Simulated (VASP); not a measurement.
# TiI3 (P6_3/mcm) in VASP: single point with PBEsol

Aim: the single point of TiI3 with PBEsol.

Program: VASP 6.6.1. These are calculated values, not measurements. Logs are shortened: lines on timing, memory, paths and dates and some standing lists are left out, and cuts for length are marked.

## (1) The cell of the first run

Symmetry: P6_3/mcm, No. 193, hexagonal system. The conventional cell has a = 7.142 Å, b = 7.142 Å, c = 6.510 Å, α = 90.00°, β = 90.00°, γ = 120.00°. Ti (site symmetry -3m) has 6 I at 2.79 Å and 2 Ti at 3.26 Å within 3.7 Å. I (site symmetry m2m) has 2 Ti at 2.79 Å within 3.7 Å.

## (2) Single point, PBEsol, collinear spin

The input, INCAR:

```
SYSTEM = TiI3
PREC     = Accurate       ! precision mode
ENCUT    = 500            ! plane-wave cutoff, eV
EDIFF    = 1E-6           ! SCF threshold, eV
ISMEAR   = 0              ! smearing method
SIGMA    = 0.05           ! smearing width, eV
LREAL    = .False.        ! projectors in reciprocal space
LASPH    = .True.         ! aspherical terms in the spheres
NELM     = 200            ! most SCF steps
ALGO     = Normal         ! electronic algorithm
ISIF     = 2              ! what is computed and relaxed
LWAVE    = .False.        ! write WAVECAR
LCHARG   = .True.         ! write CHGCAR
ISPIN    = 2              ! spin polarisation
MAGMOM   = 0.23 0.23 -0.01 -0.01 -0.01 -0.01 -0.01 -0.01 ! initial moments
LORBIT   = 11             ! projections on sites
LMAXMIX  = 4              ! l up to which the mixer works
GGA      = PS             ! functional
LELF     = .True.         ! ELF
LVHAR    = .True.       
NBANDS   = 47             ! bands
GGA_COMPAT= .False.
```

The input, KPOINTS:

```
Automatic mesh
0
Gamma
  4 4 4
  0 0 0
```

The input, POSCAR:

```
TiI3
1.0
    7.1416008900      0.0000000000      0.0000000000
   -3.5708004500      6.1848078000      0.0000000000
    0.0000000000      0.0000000000      6.5101996400
Ti I
2 6
Direct
    0.0000000000      0.0000000000      0.0000000000
    0.0000000000      0.0000000000      0.5000000000
    0.3170500000      0.0000000000      0.2500000000
    0.3170500000      0.3170500000      0.7500000000
    0.0000000000      0.3170500000      0.2500000000
    0.6829500000      0.0000000000      0.7500000000
    0.6829500000      0.6829500000      0.2500000000
    0.0000000000      0.6829500000      0.7500000000
```

Potentials or basis: VASP PAW PBE potentials, release 64 (Ti_sv, I).

Run with:

```bash
$ cat potpaw_PBE.64/Ti_sv/POTCAR potpaw_PBE.64/I/POTCAR > POTCAR
$ mpirun -np 1 vasp_std > vasp.out
```

OUTCAR:

```text
SYSTEM = TiI3
   PREC = Accurate
   ENCUT = 500
   EDIFF = 1E-6
   ISMEAR = 0
   LREAL = .False.
   LASPH = .True.
   NELM = 200
   ISIF = 2
   ISPIN = 2
   LORBIT = 11
   GGA = PS

 ion  position               nearest neighbor table
   1  0.000  0.000  0.000-   3 2.79   6 2.79   4 2.79   7 2.79   5 2.79   8 2.79
   2  0.000  0.000  0.500-   3 2.79   6 2.79   4 2.79   7 2.79   5 2.79   8 2.79
   3  0.317  0.000  0.250-   1 2.79   2 2.79
   4  0.317  0.317  0.750-   1 2.79   2 2.79
   5  0.000  0.317  0.250-   1 2.79   2 2.79
   6  0.683  0.000  0.750-   1 2.79   2 2.79
   7  0.683  0.683  0.250-   1 2.79   2 2.79
   8  0.000  0.683  0.750-   1 2.79   2 2.79

  LATTYP: Found a hexagonal cell.
 ALAT       =     7.1416008900
 C/A-ratio  =     0.9115882756

  Lattice vectors:

 A1 = (   7.1416008900,   0.0000000000,   0.0000000000)
 A2 = (  -3.5708004500,   6.1848078000,   0.0000000000)
 A3 = (   0.0000000000,   0.0000000000,   6.5101996400)

Analysis of symmetry for initial positions (statically):
=====================================================================
 Subroutine PRICEL returns:
 Original cell was already a primitive cell.

 Routine SETGRP: Setting up the symmetry group for a
 hexagonal supercell.

 Subroutine GETGRP returns: Found 24 space group operations
 (whereof 12 operations were pure point group operations)
 out of a pool of 24 trial point group operations.

The static configuration has the point symmetry D_3d.
 The point group associated with its full space group is D_6h.

Analysis of symmetry for dynamics (positions and initial velocities):
=====================================================================
 Subroutine PRICEL returns:
 Original cell was already a primitive cell.

 Routine SETGRP: Setting up the symmetry group for a
 hexagonal supercell.

 Subroutine GETGRP returns: Found 24 space group operations
 (whereof 12 operations were pure point group operations)
 out of a pool of 24 trial point group operations.

The dynamic configuration has the point symmetry D_3d.
 The point group associated with its full space group is D_6h.

Analysis of structural, dynamic, and magnetic symmetry:
=====================================================================
 Subroutine PRICEL returns:
 Original cell was already a primitive cell.

 Routine SETGRP: Setting up the symmetry group for a
 hexagonal supercell.

 Subroutine GETGRP returns: Found 24 space group operations
 (whereof 12 operations were pure point group operations)
 out of a pool of 24 trial point group operations.

The overall configuration has the point symmetry D_3d.
 The point group associated with its full space group is D_6h.

 Subroutine INISYM returns: Found 24 space group operations
 (whereof 12 operations are pure point group operations),
 and found     1 'primitive' translations

----------------------------------------------------------------------------------------

                                     Primitive cell

  volume of cell :     287.5518

  direct lattice vectors                    reciprocal lattice vectors
     7.141600890  0.000000000  0.000000000     0.140024627  0.080843256  0.000000000
    -3.570800450  6.184807800  0.000000000     0.000000000  0.161686512  0.000000000
     0.000000000  0.000000000  6.510199640     0.000000000  0.000000000  0.153605120

  length of vectors
     7.141600890  7.141600897  6.510199640     0.161686512  0.161686512  0.153605120

  position of ions in fractional coordinates (direct lattice)
     0.000000000  0.000000000  0.000000000
     0.000000000  0.000000000  0.500000000
     0.317050000  0.000000000  0.250000000
     0.317050000  0.317050000  0.750000000
     0.000000000  0.317050000  0.250000000
     0.682950000  0.000000000  0.750000000
     0.682950000  0.682950000  0.250000000
     0.000000000  0.682950000  0.750000000

  ion indices of the primitive-cell ions
   primitive index   ion index
                 1           1
                 2           2
                 3           3
                 4           4
                 5           5
                 6           6
                 7           7
                 8           8

----------------------------------------------------------------------------------------

 KPOINTS: Automatic mesh

Automatic generation of k-mesh.
 Grid dimensions read from file:
 generate k-points for:    4    4    4

 Generating k-lattice:

  Cartesian coordinates                     Fractional coordinates (reciprocal lattice)
     0.035006157  0.020210814  0.000000000     0.250000000  0.000000000  0.000000000
     0.000000000  0.040421628  0.000000000     0.000000000  0.250000000  0.000000000
     0.000000000  0.000000000  0.038401280     0.000000000  0.000000000  0.250000000

  Length of vectors
     0.040421628  0.040421628  0.038401280

  Shift w.r.t. Gamma in fractional coordinates (k-lattice)
     0.000000000  0.000000000  0.000000000

 Subroutine IBZKPT returns following result:
 ===========================================

 Found     12 irreducible k-points:

 Following reciprocal coordinates:
            Coordinates               Weight
  0.000000  0.000000  0.000000      1.000000
  0.250000  0.000000  0.000000      6.000000
  0.500000  0.000000  0.000000      3.000000
  0.250000  0.250000  0.000000      6.000000
  0.000000  0.000000  0.250000      2.000000
  0.250000  0.000000  0.250000     12.000000
  0.500000  0.000000  0.250000      6.000000
  0.250000  0.250000  0.250000     12.000000
  0.000000  0.000000  0.500000      1.000000
  0.250000  0.000000  0.500000      6.000000
  0.500000  0.000000  0.500000      3.000000
  0.250000  0.250000  0.500000      6.000000
   k-points           NKPTS =     12   k-points in BZ     NKDIM =     12   number of bands    NBANDS=     47
   number of dos      NEDOS =    301   number of ions     NIONS =      8
   total plane-waves  NPLWV = 139968
   dimension x,y,z NGX =    54 NGY =   54 NGZ =   48
   dimension x,y,z NGXF=   108 NGYF=  108 NGZF=   96
   ions per type =               2   6
   NGX,Y,Z   is equivalent  to a cutoff of  12.57, 12.57, 12.26 a.u.
   NGXF,Y,Z  is equivalent  to a cutoff of  25.14, 25.14, 24.51 a.u.
 SYSTEM =  TiI3
   PREC   = accura    normal or accurate (medium, high low for compatibility)
   ISTART =      0    job   : 0-new  1-cont  2-samecut
   ICHARG =      2    charge: 1-file 2-atom 10-const
   ISPIN  =      2    spin polarized calculation?
   LNONCOLLINEAR =      F non collinear calculations
   LSORBIT =      F    spin-orbit coupling
   LASPH  =      T    aspherical Exc in radial PAW
   ENCUT  =  500.0 eV  36.75 Ry    6.06 a.u.  13.02 13.02 11.87*2*pi/ulx,y,z
   NELM   =    200;   NELMIN=  2; NELMDL= -5     # of ELM steps
   EDIFF  = 0.1E-05   stopping-criterion for ELM
   LREAL  =      F    real-space projection
[... 7 lines left out ...]
   TEBEG  =    0.0;   TEEND  =   0.0 temperature during run
   PSTRESS=    0.0 pullay stress
   NELECT =      66.0000    total number of electrons
   NUPDOWN=      -1.0000    fix difference up-down
   EMIN   =  10.00;   EMAX   =-10.00  energy-range for DOS
   EFERMI =   0.00;   METHOD = LEGACY
   ISMEAR =     0;   SIGMA  =   0.05  broadening in eV -4-tet -1-fermi 0-gaus
   EFERMI_NEDOS =   21; number of points for ismear=-14 and -15
   IALGO  =     38    algorithm
   IMIX   =      4    mixing-type and parameters
     AMIX     =   0.40;   BMIX     =  1.00
     AMIX_MAG =   1.60;   BMIX_MAG =  1.00
  volume/ion in A,a.u.               =      35.94       242.56
  Fermi-wavevector in a.u.,A,eV,Ry     =   1.002346  1.894158 13.669726  1.004697
  Thomas-Fermi vector in A             =   2.134827
   LORBIT       =     11    0 simple, 1 ext, 2 COOP (PROOUT), +10 PAW based schemes
   GGA     = PS    functional components
   LHFCALC =     F    Hartree Fock is set to
   AEXX    =    0.0000 exact exchange contribution
   IVDW    =     0    specifies the selected vdW correction
   LEPSILON=     F    determine dielectric tensor
   LRPA    =     F    only Hartree local field effects (RPA)
 spin polarized calculation
 Gauss-broadening in eV      SIGMA  =   0.05
  energy-cutoff  :      500.00
  volume of cell :      287.55
 maximum number of plane-waves:      7324
 NGX is ok and might be reduce to    54
   NGX = 27   NGY = 27   NGZ = 23

 number of electron      66.0000013 magnetization       0.4999366

 Free energy of the ion-electron system (eV)
  ---------------------------------------------------
  ext. energy  EPLUGINS =         0.00000000
  ---------------------------------------------------
  free energy    TOTEN  =       -33.54619148 eV

  energy without entropy =      -33.53028271  energy(sigma->0) =      -33.53823709

 E-fermi :   4.3783     XC(G=0):  -8.6090

 val. band max:        4.3339397089   @ k =   0.5000   0.0000   0.5000
 cond. band min:       4.3873919803   @ k =   0.2500   0.2500   0.5000
 fundamental gap:      0.0534522715
 Fermi energy:         4.3782632467

 spin component 1

 k-point     1 :       0.0000    0.0000    0.0000
  band No.  band energies     occupation
      1     -53.6590      1.00000
      2     -53.6486      1.00000
      3     -30.1276      1.00000
      4     -30.1276      1.00000
      5     -30.1112      1.00000
      6     -30.1112      1.00000
[... 37 lines left out ...]
     44       7.9968      0.00000
     45       8.4258      0.00000
[... 486 lines left out ...]
      4     -30.1194      1.00000
      5     -30.1194      1.00000
      6     -30.1194      1.00000
[... 37 lines left out ...]
     44       8.4184      0.00000
     45       9.0411      0.00000
 Fermi energy:         4.3782632467

 spin component 2

 k-point     1 :       0.0000    0.0000    0.0000
  band No.  band energies     occupation
      1     -53.4284      1.00000
      2     -53.4179      1.00000
      3     -29.8614      1.00000
      4     -29.8614      1.00000
      5     -29.8447      1.00000
      6     -29.8447      1.00000
[... 37 lines left out ...]
     44       8.0310      0.00000
     45       8.4415      0.00000
[... 486 lines left out ...]
      4     -29.8531      1.00000
      5     -29.8531      1.00000
      6     -29.8531      1.00000
[... 37 lines left out ...]
     44       8.4718      0.00000
     45       9.0679      0.00000
 [bands above 45 left out]

------------------------ aborting loop because EDIFF is reached ----------------------------------------

  FORCE on cell =-STRESS in cart. coord.  units (eV):
  Direction    XX          YY          ZZ          XY          YZ          ZX
  --------------------------------------------------------------------------------------
  -------------------------------------------------------------------------------------
  Total       -1.4932853     -1.4932853     -4.1616024      0.0000000      0.0000000     -0.0000000
  in kB       -8.3202674     -8.3202674    -23.1875615      0.0000000      0.0000000     -0.0000000
  external PRESSURE =     -13.2760321 kB  Pullay stress =       0.0000000 kB

 VOLUME and BASIS-vectors are now :
 -----------------------------------------------------------------------------
  energy-cutoff  :      500.00
  volume of cell :      287.55
      direct lattice vectors                 reciprocal lattice vectors
     7.141600890  0.000000000  0.000000000     0.140024627  0.080843256  0.000000000
    -3.570800450  6.184807800  0.000000000     0.000000000  0.161686512  0.000000000
     0.000000000  0.000000000  6.510199640     0.000000000  0.000000000  0.153605120

 POSITION                                       TOTAL-FORCE (eV/Angst)
 -----------------------------------------------------------------------------------
      0.00000      0.00000      0.00000        -0.000000     -0.000000      0.000000
      0.00000      0.00000      3.25510        -0.000000     -0.000000      0.000000
      2.26424      0.00000      1.62755        -0.201896     -0.000000     -0.000000
      1.13212      1.96089      4.88265        -0.100948     -0.174847     -0.000000
     -1.13212      1.96089      1.62755         0.100948     -0.174847     -0.000000
      4.87736      0.00000      4.88265         0.201896     -0.000000      0.000000
      2.43868      4.22391      1.62755         0.100948      0.174847      0.000000
     -2.43868      4.22391      4.88265        -0.100948      0.174847      0.000000
 -----------------------------------------------------------------------------------
    total drift:                                0.000000     -0.000000      0.000000

  FREE ENERGIE OF THE ION-ELECTRON SYSTEM (eV)
  ---------------------------------------------------
  free  energy   TOTEN  =       -33.5461914771 eV

  energy  without entropy=      -33.5302827059  energy(sigma->0) =      -33.53823709

 total charge

# of ion       s       p       d       tot
------------------------------------------
    1        2.153   6.106   1.838  10.097
    2        2.153   6.106   1.838  10.097
    3        1.511   2.766   0.022   4.299
    4        1.511   2.766   0.022   4.299
    5        1.511   2.766   0.022   4.299
    6        1.511   2.766   0.022   4.299
    7        1.511   2.766   0.022   4.299
    8        1.511   2.766   0.022   4.299
--------------------------------------------------
tot         13.373  28.806   3.811  45.990

 magnetization (x)

# of ion       s       p       d       tot
------------------------------------------
    1        0.002   0.002   0.223   0.228
    2        0.002   0.002   0.223   0.228
    3       -0.000  -0.009   0.001  -0.008
    4       -0.000  -0.009   0.001  -0.008
    5       -0.000  -0.009   0.001  -0.008
    6       -0.000  -0.009   0.001  -0.008
    7       -0.000  -0.009   0.001  -0.008
    8       -0.000  -0.009   0.001  -0.008
--------------------------------------------------
tot          0.003  -0.050   0.453   0.406
```

Run time: 5 min. Hardware: 1 thread of Intel Xeon Platinum 8559C (Emerald Rapids), shared host; peak memory 0.58 GiB.

Results:

| Item | Value |
| --- | --- |
| Free energy | -33.5462 eV |
| Pressure | -1.3 GPa |
| Largest force | 0.202 eV/Å |
| Net moment | 0.50 μB per cell |
| Site moments | Ti +0.23; I -0.01 μB |
| Valence electrons inside the program's atomic spheres | Ti 10.10; I 4.30 |

Forces on the atoms (eV/Å):
```
Ti   0.000  0.000  0.000
Ti   0.000  0.000  0.000
I   -0.202  0.000  0.000
I   -0.101 -0.175  0.000
I    0.101 -0.175  0.000
I    0.202  0.000  0.000
I    0.101  0.175  0.000
I   -0.101  0.175  0.000
```

Stress tensor (GPa, compression positive):
```
-0.83  0.00  0.00
 0.00 -0.83  0.00
 0.00  0.00 -2.32
```

Caveat: a moment this small can come from the mesh or the smearing; the PAW data sets were made with another functional, which shifts forces and pressure a little; spin-orbit coupling is left out, which moves the levels of the heavy elements; semilocal functionals often make such compounds metallic where correlation or magnetic order opens a gap, which also shifts bond lengths.
